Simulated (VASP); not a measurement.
# In3B under several levels and settings, part 2 of 4

How do the results for In3B move with the method? The cell is invented: it takes the structure of a Materials Project entry for In3Ga (space group 225 there), with some of its atoms replaced by other elements, volume scaled by an estimate. It may not be a known or stable phase. Left out of this account: 1 further run (self-consistent run: it ended without a result to show).

VASP 6.6.1, plane waves and PAW; the level of theory is named at each step.

Still holding for the runs below: The k-mesh is coarse for a metal.

So far, pressure (GPa): step 2 (relaxation of the start cell) 0.00602; step 3 (second relaxation) 0.0239.

### 4. Reference run

Level of this step: PBE; plane waves and PAW (In_d, B); invented cell (VASP).

A single point writes out density, ELF and potential.

File INCAR:

```
SYSTEM = In3B
PREC = Accurate
ENCUT = 420
EDIFF = 1E-06
NELM = 100
ISMEAR = -1
SIGMA = 0.05
LREAL = .FALSE.
ALGO = Normal
GGA = PE
LORBIT = 11
LWAVE = .FALSE.
LCHARG = .TRUE.
ISIF = 2
LELF = .TRUE.
LVHAR = .TRUE.
```

File POSCAR:

```
In3B
1.0
    0.0000000000      3.5569531003      3.5569531003
    3.5569531003      0.0000000000      3.5569531003
    3.5569531003      3.5569531003      0.0000000000
In B
3 1
Direct
    0.2500000000      0.2500000000      0.2500000000
    0.7500000000      0.7500000000      0.7500000000
    0.5000000000      0.5000000000      0.5000000000
    0.0000000000      0.0000000000      0.0000000000
```

File KPOINTS:

```
Automatic mesh
0
Gamma
6 6 6
0 0 0
```

Potentials, in the order of the species: In_d and B (PBE family, release 64).

Started as:

```bash
> mpirun -np 2 vasp_std
```

What it wrote:

```text
[banner, memory and clock lines left out]
running    2 mpi-ranks, on    1 nodes
 distrk:  each k-point on    2 cores,    1 groups
 distr:  one band on    1 cores,    2 groups

 POSCAR found type information on POSCAR InB
 POSCAR found :  2 types and       4 ions
 LDA part: xc-table for (Slater+PW92), standard interpolation
 POSCAR, INCAR and KPOINTS ok, starting setup
 FFT: planning ... GRIDC
 FFT: planning ... GRID_SOFT
 FFT: planning ... GRID
 WAVECAR not read
 entering main loop
       N       E                     dE             d eps       ncg     rms          rms(c)
DAV:   1     0.338522613684E+03    0.33852E+03   -0.18706E+04   832   0.192E+03
DAV:   2     0.165857360649E+02   -0.32194E+03   -0.31884E+03   832   0.418E+02
DAV:   3    -0.102895482235E+02   -0.26875E+02   -0.26622E+02  1088   0.153E+02
DAV:   4    -0.110784087483E+02   -0.78886E+00   -0.78641E+00  1010   0.292E+01
DAV:   5    -0.111045909848E+02   -0.26182E-01   -0.26179E-01  1260   0.438E+00    0.469E+00
DAV:   6    -0.108594916844E+02    0.24510E+00   -0.17274E+00  1142   0.903E+00    0.255E+00
DAV:   7    -0.108440434991E+02    0.15448E-01   -0.11207E-01   970   0.361E+00    0.120E+00
DAV:   8    -0.108389328514E+02    0.51106E-02   -0.28424E-02  1030   0.143E+00    0.243E-01
DAV:   9    -0.108380813468E+02    0.85150E-03   -0.51360E-03  1232   0.374E-01    0.840E-02
DAV:  10    -0.108380932404E+02   -0.11894E-04   -0.43246E-04   908   0.220E-01    0.328E-02
DAV:  11    -0.108380952266E+02   -0.19861E-05   -0.54805E-05   998   0.330E-02    0.149E-02
DAV:  12    -0.108380953712E+02   -0.14469E-06   -0.44599E-06   842   0.237E-02
   1 F= -.10838095E+02 E0= -.10826419E+02  d E =-.233534E-01
```

Wall time 13 s (2 MPI ranks of Intel Xeon Platinum 8259CL at 2.50GHz (Skylake/Cascade Lake), shared host); peak memory 0.31 GiB; 24 s of CPU time.

From OUTCAR (step 4):

```text
The static configuration has the point symmetry O_h .

 Found     16 irreducible k-points:

   k-points           NKPTS =     16   k-points in BZ     NKDIM =     16   number of bands    NBANDS=     26

   NELECT =      42.0000    total number of electrons

 E-fermi :   6.7203

 k-point     1 :       0.0000    0.0000    0.0000
  band No.  band energies     occupation
    ...
     17       3.5699      2.00000
     18       5.5424      2.00000
     19       6.6285      1.72508
     20       6.6285      1.72508
     21       6.6285      1.72508
     22       7.3738      0.00000
     23       7.3738      0.00000
     24       7.3738      0.00000
     25       8.2995      0.00000
     26       8.3006      0.00000

 k-point     2 :       0.1667    0.0000    0.0000
  band No.  band energies     occupation
    ...
     18       4.4064      2.00000
     19       6.1586      1.99997
     20       6.1586      1.99997
     21       6.4940      1.97859
     22       6.7601      0.62148
     23       7.5229      0.00000
     24       7.5229      0.00000
     25       8.5888      0.00000
     26       8.5888      0.00000

  Total        0.0105034      0.0105034      0.0105034      0.0000000     -0.0000000      0.0000000
  in kB        0.1869724      0.1869724      0.1869724      0.0000000     -0.0000000      0.0000000
  external PRESSURE =       0.1869724 kB  Pullay stress =       0.0000000 kB

 POSITION                                       TOTAL-FORCE (eV/Angst)
 -----------------------------------------------------------------------------------
      1.77848      1.77848      1.77848        -0.000000     -0.000000     -0.000000
      5.33543      5.33543      5.33543         0.000000      0.000000      0.000000
      3.55695      3.55695      3.55695         0.000000     -0.000000     -0.000000
      0.00000      0.00000      0.00000         0.000000     -0.000000     -0.000000
 -----------------------------------------------------------------------------------
    total drift:                                0.000000      0.000000      0.000000

  FREE ENERGIE OF THE ION-ELECTRON SYSTEM (eV)
  ---------------------------------------------------
  free  energy   TOTEN  =       -10.8380953712 eV

  energy  without entropy=      -10.8147419907  energy(sigma->0) =      -10.82641868

[... 8 parts as in an earlier step ...]

[... 5 further parts left out ...]
```

Numbers from this step:

| Property | Result |
| --- | --- |
| SCF cycles | 12 |
| bands | 26 |
| pressure | 0.01870 GPa |

Valence density in the ac plane of the conventional cell at fractional y = 0.000, with atoms of In and B within 0.2 Å of it. It is the smooth field of the valence electrons, not physical close to the nuclei.

Values in units of 1e0 e/Å³, 11 rows by 16 columns, each cell a mean:
```
0.5 0.4 0.2 0.1 0.1 0.2 1.2 4.7 6.0 2.3 0.4 0.1 0.1 0.1 0.3 0.5
0.2 0.2 0.1 0.1 0.1 0.1 0.2 0.4 0.5 0.3 0.2 0.1 0.1 0.1 0.1 0.2
0.1 0.1 0.1 0.1 0.1 0.1 0.1 0.1 0.1 0.1 0.1 0.1 0.1 0.1 0.1 0.1
0.3 0.2 0.1 0.1 0.1 0.1 0.1 0.2 0.2 0.1 0.1 0.1 0.1 0.1 0.2 0.3
4.0 1.5 0.3 0.1 0.1 0.1 0.3 0.4 0.5 0.4 0.2 0.1 0.1 0.2 0.8 3.1
9.2 3.5 0.5 0.1 0.1 0.2 0.4 0.5 0.4 0.5 0.2 0.1 0.1 0.3 1.8 7.3
2.2 0.9 0.2 0.1 0.1 0.1 0.2 0.4 0.4 0.3 0.1 0.1 0.1 0.2 0.5 1.7
0.2 0.1 0.1 0.1 0.1 0.1 0.1 0.1 0.1 0.1 0.1 0.1 0.1 0.1 0.1 0.2
0.1 0.1 0.1 0.1 0.1 0.1 0.1 0.1 0.1 0.1 0.1 0.1 0.1 0.1 0.1 0.1
0.3 0.2 0.1 0.1 0.1 0.1 0.3 0.9 1.1 0.5 0.2 0.1 0.1 0.1 0.2 0.3
0.4 0.5 0.2 0.1 0.1 0.2 1.6 6.4 8.1 3.1 0.4 0.1 0.1 0.1 0.4 0.5
```
Columns run along a (7.1 Å), rows up along c (7.1 Å), edges of the conventional cell, whose origin can differ from the input's. Atoms in or near the plane, at fractional coordinates: In at (0.50, 0.00), In at (0.00, 0.50), B at (0.00, 0.00), B at (0.50, 0.50).

ELF in the ac plane of the conventional cell at fractional y = 0.000, with atoms of In and B within 0.2 Å of it. It is the smooth field of the valence electrons, not physical close to the nuclei.

Values, 11 rows by 16 columns, each cell a mean:
```
0.58 0.78 0.60 0.23 0.19 0.27 0.29 0.14 0.10 0.25 0.30 0.22 0.19 0.45 0.76 0.65
0.62 0.51 0.30 0.19 0.20 0.26 0.28 0.29 0.29 0.29 0.27 0.22 0.19 0.25 0.44 0.59
0.20 0.19 0.19 0.19 0.19 0.20 0.20 0.19 0.19 0.20 0.20 0.20 0.19 0.19 0.19 0.20
0.27 0.26 0.26 0.22 0.19 0.21 0.33 0.46 0.49 0.40 0.25 0.19 0.20 0.25 0.26 0.27
0.17 0.28 0.29 0.23 0.18 0.40 0.73 0.74 0.69 0.77 0.55 0.23 0.20 0.27 0.31 0.20
0.08 0.18 0.30 0.22 0.19 0.50 0.78 0.49 0.33 0.74 0.67 0.25 0.19 0.27 0.26 0.06
0.24 0.30 0.28 0.23 0.19 0.34 0.65 0.76 0.76 0.73 0.46 0.21 0.20 0.27 0.31 0.26
0.23 0.24 0.24 0.21 0.19 0.20 0.26 0.33 0.34 0.28 0.21 0.19 0.20 0.23 0.24 0.24
0.25 0.22 0.20 0.19 0.20 0.21 0.22 0.21 0.21 0.22 0.22 0.20 0.19 0.19 0.21 0.24
0.72 0.64 0.39 0.20 0.20 0.26 0.30 0.29 0.28 0.30 0.28 0.23 0.19 0.29 0.55 0.71
0.42 0.75 0.65 0.25 0.19 0.27 0.28 0.08 0.09 0.20 0.30 0.22 0.18 0.48 0.78 0.56
```
Columns run along a (7.1 Å), rows up along c (7.1 Å), edges of the conventional cell, whose origin can differ from the input's. Atoms in or near the plane, at fractional coordinates: In at (0.50, 0.00), In at (0.00, 0.50), B at (0.00, 0.00), B at (0.50, 0.50).

Electrostatic potential energy in the ac plane of the conventional cell at fractional y = 0.000, with atoms of In and B within 0.2 Å of it. With pseudopotentials it is smooth inside the atoms' cores, unlike the true potential.

Ten even steps from '0' (-76 eV) to '9' (3 eV), each cell a mean:
```
76899997200059999976
68999998522479999997
99999999877899999999
99999999999999999999
99999999999999999999
99999999999999999999
89999999999999999999
46899999988999999975
02699999866699999840
00489999679689999720
00599999767689999720
24799999976899999852
78999999999999999987
99999999999999999999
99999999999999999999
99999999999999999999
99999999998999999999
89999999754689999998
66999998400269999986
96899997200048999967
```
Columns run along a (7.1 Å; values clipped at the 3rd and 97th percentile), rows up along c (7.1 Å), edges of the conventional cell, whose origin can differ from the input's. Atoms in or near the plane, at fractional coordinates: In at (0.50, 0.00), In at (0.00, 0.50), B at (0.00, 0.00), B at (0.50, 0.50).

In this run the pressure is 0.02 GPa, small enough to go on.

### 5. Self-consistent run (PBE, cell strained, through ASE)

A single point gives energy, forces and stress at these settings.

File run.py:

```python
import numpy as np
from ase.calculators.vasp import Vasp
from ase.io import read
from ase.dft.bandgap import bandgap

atoms = read('In3B.xyz')

calc = Vasp(
    xc='pbe',
    pp='PBE',
    prec='Accurate',
    encut=420,
    ediff=1e-06,
    nelm=100,
    ismear=0,
    sigma=0.1,
    lreal=False,
    algo='Normal',
    lorbit=11,
    lwave=False,
    lcharg=False,
    kpar=2,
    isif=2,
    pp_version='54',
    setups={'In': '_d', 'B': ''},
    kpts=(6, 6, 5),
    gamma=True,
    txt='vasp.out',
)
atoms.calc = calc

print("energy (eV):", round(atoms.get_potential_energy(), 6))
print("Fermi level (eV):", round(calc.get_fermi_level(), 4))
print("forces (eV/A):")
print(np.round(atoms.get_forces(), 4))
print("stress (GPa, Voigt, tension positive):", np.round(atoms.get_stress() * 160.21766, 3))
gap, p1, p2 = bandgap(calc, direct=False)
print("gap on the mesh (eV):", round(gap, 4))
```

File In3B.xyz:

```xyz
4
Lattice="-0.0703030000 3.5348000000 3.4997040000 3.4722120000 -0.0339950000 3.4633950000 3.5613760000 3.5876560000 -0.1231590000" Properties=species:S:1:pos:R:3 pbc="T T T"
In     1.7408212500      1.7721152500      1.7099850000
In     5.2224637500      5.3163457500      5.1299550000
In     3.4816425000      3.5442305000      3.4199700000
B      0.0000000000      0.0000000000      0.0000000000
```

PAW data sets: In_d and B (PBE family, release 54).

Started as:

```bash
> export ASE_VASP_COMMAND="mpirun -np 2 vasp_std"
> python run.py
```

What it wrote:

```text
energy (eV): -10.758581
Fermi level (eV): 6.759
forces (eV/A):
[[-0.1476 -0.2403  0.0133]
 [ 0.1476  0.2403 -0.0133]
 [ 0.      0.     -0.    ]
 [ 0.      0.      0.    ]]
stress (GPa, Voigt, tension positive): [-0.87  -0.98   1.541 -1.292 -0.719 -0.887]
gap on the mesh (eV): 0.0
```

It took 59 s on 2 MPI ranks; peak memory 0.56 GiB; 1.9 min of CPU time.

ASE turned this into the INCAR:

```
ENCUT = 420.000000
SIGMA = 0.100000
EDIFF = 1.00e-06
ALGO = Normal
GGA = PE
PREC = Accurate
ISIF = 2
ISMEAR = 0
KPAR = 2
LORBIT = 11
NELM = 100
LCHARG = .FALSE.
LWAVE = .FALSE.
LREAL = .FALSE.
```

ASE turned this into the KPOINTS:

```
KPOINTS created by Atomic Simulation Environment
0
Gamma
6 6 5
0 0 0
```

vasp.out:

```text
[... set-up lines as in an earlier step ...]
 entering main loop
       N       E                     dE             d eps       ncg     rms          rms(c)
DAV:   1     0.334930613201E+03    0.33493E+03   -0.18947E+04  4600   0.199E+03
DAV:   2     0.165480592165E+02   -0.31838E+03   -0.31596E+03  4604   0.432E+02
DAV:   3    -0.102020556773E+02   -0.26750E+02   -0.26475E+02  5808   0.157E+02
DAV:   4    -0.110111447595E+02   -0.80909E+00   -0.80162E+00  5513   0.302E+01
DAV:   5    -0.110380348921E+02   -0.26890E-01   -0.26879E-01  7098   0.448E+00    0.474E+00
DAV:   6    -0.107864717575E+02    0.25156E+00   -0.18461E+00  6450   0.926E+00    0.262E+00
DAV:   7    -0.107704496775E+02    0.16022E-01   -0.11327E-01  5977   0.336E+00    0.118E+00
DAV:   8    -0.107650753938E+02    0.53743E-02   -0.27847E-02  5681   0.139E+00    0.254E-01
DAV:   9    -0.107642422849E+02    0.83311E-03   -0.57288E-03  6749   0.573E-01    0.809E-02
DAV:  10    -0.107642531419E+02   -0.10857E-04   -0.49871E-04  5361   0.289E-01    0.346E-02
DAV:  11    -0.107642619967E+02   -0.88548E-05   -0.69305E-05  6167   0.903E-02    0.109E-02
DAV:  12    -0.107642600463E+02    0.19504E-05   -0.40723E-06  4533   0.442E-02    0.421E-03
DAV:  13    -0.107642599712E+02    0.75093E-07   -0.67646E-07  2446   0.106E-02
   1 F= -.10764260E+02 E0= -.10758581E+02  d E =-.113584E-01
```

Parts of OUTCAR (step 5):

```text
   k-points           NKPTS =     92   k-points in BZ     NKDIM =     92   number of bands    NBANDS=     25

   ENCUT  =  420.0 eV  30.87 Ry    5.56 a.u.   8.31  8.20  8.45*2*pi/ulx,y,z

   NELECT =      42.0000    total number of electrons

 E-fermi :   6.7590

 k-point     1 :       0.0000    0.0000    0.0000
  band No.  band energies     occupation
    ...
     17       3.5446      2.00000
     18       5.4028      2.00000
     19       6.5483      1.99713
     20       6.6843      1.70919
     21       6.7881      0.68058
     22       7.1506      0.00000
     23       7.4264      0.00000
     24       7.5839      0.00000
     25       8.1928      0.00000

  Total        0.4887740      0.5503479     -0.8655012      0.4981597      0.7258849      0.4039143
  in kB        8.7007011      9.7967819    -15.4068472      8.8677764     12.9215283      7.1901063
  external PRESSURE =       1.0302120 kB  Pullay stress =       0.0000000 kB

 POSITION                                       TOTAL-FORCE (eV/Angst)
 -----------------------------------------------------------------------------------
      1.74082      1.77212      1.70998        -0.147554     -0.240322      0.013260
      5.22246      5.31635      5.12995         0.147554      0.240322     -0.013260
      3.48164      3.54423      3.41997         0.000000      0.000000     -0.000000
      0.00000      0.00000      0.00000         0.000000      0.000000      0.000000
 -----------------------------------------------------------------------------------
    total drift:                                0.000000      0.000000      0.000000

  FREE ENERGIE OF THE ION-ELECTRON SYSTEM (eV)
  ---------------------------------------------------
  free  energy   TOTEN  =       -10.7642599712 eV

  energy  without entropy=      -10.7529015908  energy(sigma->0) =      -10.75858078

[... 1 part as in an earlier step ...]

[... 14 further parts left out ...]
```

This step gave:

```yaml
scf_cycles: 13
bands: 25
irreducible_k_points: 92
symmetry_operations: 2
free_energy_toten: -10.76 eV
energy_at_zero_smearing: -10.76 eV
fermi_energy: 6.759 eV
pressure: 0.1030 GPa
```

Force by atom:

```
atom  x (eV/Å)  y (eV/Å)  z (eV/Å)   size
 In1    -0.148    -0.240     0.013  0.282
 In2     0.148     0.240    -0.013  0.282
 In3     0.000     0.000     0.000  0.000
  B4     0.000     0.000     0.000  0.000
```

The pressure is 0.10 GPa and the largest force 0.282 eV/Å, so the cell is not at a minimum at these settings.

(Continued in part 3 of 4.)

[Lines on the potential files, build, host, timing and source positions are cut from VASP's logs without a mark.]

[Logs are printed without paths, hosts, clocks, repeated set-up lines and the standing remarks that a program may print on its own settings, such as how far it seeks lower states.]

[Hosts, paths, dates, database ids (printed as entryN), source tags and the programs' standing remarks are cut or masked in the printed files.]

[A measured line is paired with the nearest computed mode of its activity, which favours agreement.]

[In band tables of VASP the shares of atoms and orbitals are scaled to a sum of 1 inside the atoms' spheres.]
